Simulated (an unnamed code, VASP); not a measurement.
# BeS in two plane-wave programs, part 2 of 2

Wanted: the spread between two codes on one cell, functional and k mesh.

VASP 6.6.1 and the unnamed code.

So far. Step 2 (unnamed code: single point, PBE): The run ends at a pressure of 1.55 GPa. Step 3 (VASP: single point, PBE): The run ends at a pressure of 1.57 GPa.

The database entry behind the starting cell differs from later determinations by our own check (0.1 to 0.3 % short, probably kX units), so it need not match the best structure at ambient conditions.

## 8. The unnamed code: single point, LDA

Level of this step: the unnamed code beside VASP: Kohn-Sham DFT, plane waves, LDA (unnamed code).

A single point gives forces, pressure and levels at one fixed geometry, so differences don't come from the geometry; what else differs is listed under the comparison.

Input file input.yaml:

```yaml
crystal:
  lattice:
    - [0.0, 2.425, 2.425]
    - [2.425, 0.0, 2.425]
    - [2.425, 2.425, 0.0]
  atoms:
    - { symbol: S, position: [0.75, 0.75, 0.75] }
    - { symbol: Be, position: [0.0, 0.0, 0.0] }
hamiltonian:
  xc: lda
  pseudopotentials: { kind: paw }
kpoints:
  mp_grid: { grid: [12, 12, 12] }
scf:
  occupations: { method: gaussian, width: 0.05 }
  n_extra_bands: 4
output:
  forces: true
  stress: true
  eigenvalues: true
  write_density: true
  write_potential: true
  elf: true
  volumetric_format: npy
```

Started as:

```bash
$ dft run input.yaml --threads 2 --pin off --max-ram 4608MiB --backend cpu --events-out ev --progress --plain --runs-dir out
```

Numbers of over 12 decimals in the logs are rounded to 6 here.

The log of the run:

```text
[...]
Crystal: 2 atoms, lattice volume = 28.521 Å³
Basis set: ecut = 420 eV, 537 PW (Γ)
Bands: 8, of which v1, the nominal top of the filled ones, is band 4 counted from 1 (3 counted from 0)
Symmetry: 24 space group operations
[...]
k-points: 72 of 1728 (time reversal used)
[...]
Free energy (F): -960.009515 eV
[...]
Internal energy: -960.009515 eV  (E = F + TS)
E sigma→0 (E₀):  -960.009515 eV
Fermi energy:    6.613647 eV
[...]
--- Stress (GPa, compression-positive) ---
       -3.204719       0.000000       0.000000
        0.000000      -3.204719       0.000000
       -0.000000       0.000000      -3.204719
  P = ⅓ Tr σ = -3.2047 GPa (-32.047 kbar)
--- Band table (eV; the first three rows and the last of 72) ---
[...]
[key lines of the parts left out:]
SCF converged after 6 iterations
```

Elapsed: 0.72 s, on 2 threads of AMD EPYC 9R14 (Zen 4), shared host; peak memory 0.35 GiB; 1.3 s of CPU time.

The run ends at a pressure of -3.20 GPa.

## 9. VASP: single point, LDA

The same cell, functional (in two slightly different forms), mesh and smearing now go to VASP, with its own data sets and cutoff.

Input file INCAR:

```
SYSTEM = BeS
PREC = Accurate
ENCUT = 400
EDIFF = 1E-07
NELM = 100
ISMEAR = 0
SIGMA = 0.05
LREAL = .FALSE.
ALGO = Normal
GGA = CA
NBANDS = 20
LWAVE = .FALSE.
LCHARG = .FALSE.
KPAR = 4
LOPTICS = .TRUE.
NEDOS = 2000
CSHIFT = 0.15
```

Input file POSCAR:

```
BeS
1.0
    0.0000000000      2.4250000000      2.4250000000
    2.4250000000      0.0000000000      2.4250000000
    2.4250000000      2.4250000000      0.0000000000
S Be
1 1
Direct
    0.7500000000      0.7500000000      0.7500000000
    0.0000000000      0.0000000000      0.0000000000
```

Input file KPOINTS:

```
Automatic mesh
0
Gamma
12 12 12
0 0 0
```

The projector-augmented-wave data sets are S and Be (PBE family, release 64).

Started as:

```bash
$ mpirun -np 4 vasp_std
```

The log of the run:

```text
[banner, memory and clock lines left out]
running    4 mpi-ranks, on    1 nodes
[...]
|                                                                             |
|               ----> ADVICE to this user running VASP <----                  |
|                                                                             |
|     You enforced a specific xc type in the INCAR file but a different       |
|     [... a line on the potential file left out ...]
|     I HOPE YOU KNOW WHAT YOU ARE DOING!                                     |
|                                                                             |

 LDA part: xc-table for (Slater(with rela. corr.)+CA(PZ))
 , standard interpolation
 POSCAR, INCAR and KPOINTS ok, starting setup
[...]
entering main loop
       N       E                     dE             d eps       ncg     rms          rms(c)
DAV:   1     0.159526489963E+02    0.15953E+02   -0.30635E+03  2888   0.283E+02
DAV:   2    -0.105521930163E+02   -0.26505E+02   -0.25426E+02  3816   0.765E+01
DAV:   3    -0.113773849232E+02   -0.82519E+00   -0.82174E+00  3596   0.118E+01
DAV:   4    -0.113803301902E+02   -0.29453E-02   -0.29450E-02  3476   0.811E-01
[...]
DAV:  10    -0.111534934174E+02    0.62947E-05   -0.10844E-05  3556   0.964E-03    0.346E-02
DAV:  11    -0.111534947150E+02   -0.12976E-05   -0.10741E-06  3248   0.368E-03    0.546E-03
DAV:  12    -0.111534947014E+02    0.13629E-07   -0.45929E-08  2624   0.901E-04
   1 F= -.11153495E+02 E0= -.11153495E+02  d E =-.104924E-10
 optical routines
 imaginary and real dielectric function
 recalculating local potential from charge density
 direction            1
 direction            2
 direction            3
```

OUTCAR, selected parts (step 9):

```text
  Total       -0.4856853     -0.4856853     -0.4856853     -0.0000000      0.0000000     -0.0000000
  in kB      -27.2835127    -27.2835127    -27.2835127     -0.0000000      0.0000000     -0.0000000
  external PRESSURE =     -27.2835127 kB  Pullay stress =       0.0000000 kB

 POSITION                                       TOTAL-FORCE (eV/Angst)
 -----------------------------------------------------------------------------------
      3.63750      3.63750      3.63750         0.000000      0.000000     -0.000000
      0.00000      0.00000      0.00000        -0.000000     -0.000000      0.000000
 -----------------------------------------------------------------------------------
    total drift:                               -0.000000     -0.000000     -0.000000

  FREE ENERGIE OF THE ION-ELECTRON SYSTEM (eV)
  ---------------------------------------------------
  free  energy   TOTEN  =       -11.1534947014 eV

  energy  without entropy=      -11.1534947013  energy(sigma->0) =      -11.15349470

[... 1 part as in an earlier step ...]

[... 2 further parts left out ...]
[key lines of the parts left out:]
E-fermi :   4.2175
```

## 10. Differences

What differs besides the data sets and the points named for the pairs above, as far as they apply: the two LDA forms differ slightly; the unnamed code makes its cores anew for this functional, VASP keeps those of its PBE data sets; VASP's log shows a relativistic correction to its local exchange, the unnamed code's none. Total energies have different zeros and are not compared.

The two programs side by side:

```tsv
quantity	unnamed code	VASP	difference
pressure (GPa)	-3.20	-2.73	-0.48
gap on the k mesh (eV)	2.898	2.909	-0.011
```

A gap on the mesh is an upper bound, since the band edges may lie between its points.

## 11. What came out

```yaml
difference_in_gap_on_the_k_mesh_single_point_pbe: -2.2e-4 eV
difference_in_eps_infinity_xx_dielectric_response_pbe: -0.12 %
difference_in_gap_on_the_k_mesh_single_point_lda: -0.011 eV
```

The difference in gap on the k mesh is -0.011 eV (single point, LDA), within the 0.08 eV picked in this series as the mark of a large difference. Such differences can come from data sets, numerical settings and the points named under the comparisons, not from the functional's error against experiment.

[Lines on the potential files, build, host, timing and source positions are cut from VASP's logs without a mark.]

[Logs are printed without paths, hosts, clocks, repeated set-up lines and the standing remarks that a program may print on its own settings, such as how far it seeks lower states.]

[Hosts, paths, dates, database ids (printed as entryN), source tags and the programs' standing remarks are cut or masked in the printed files.]
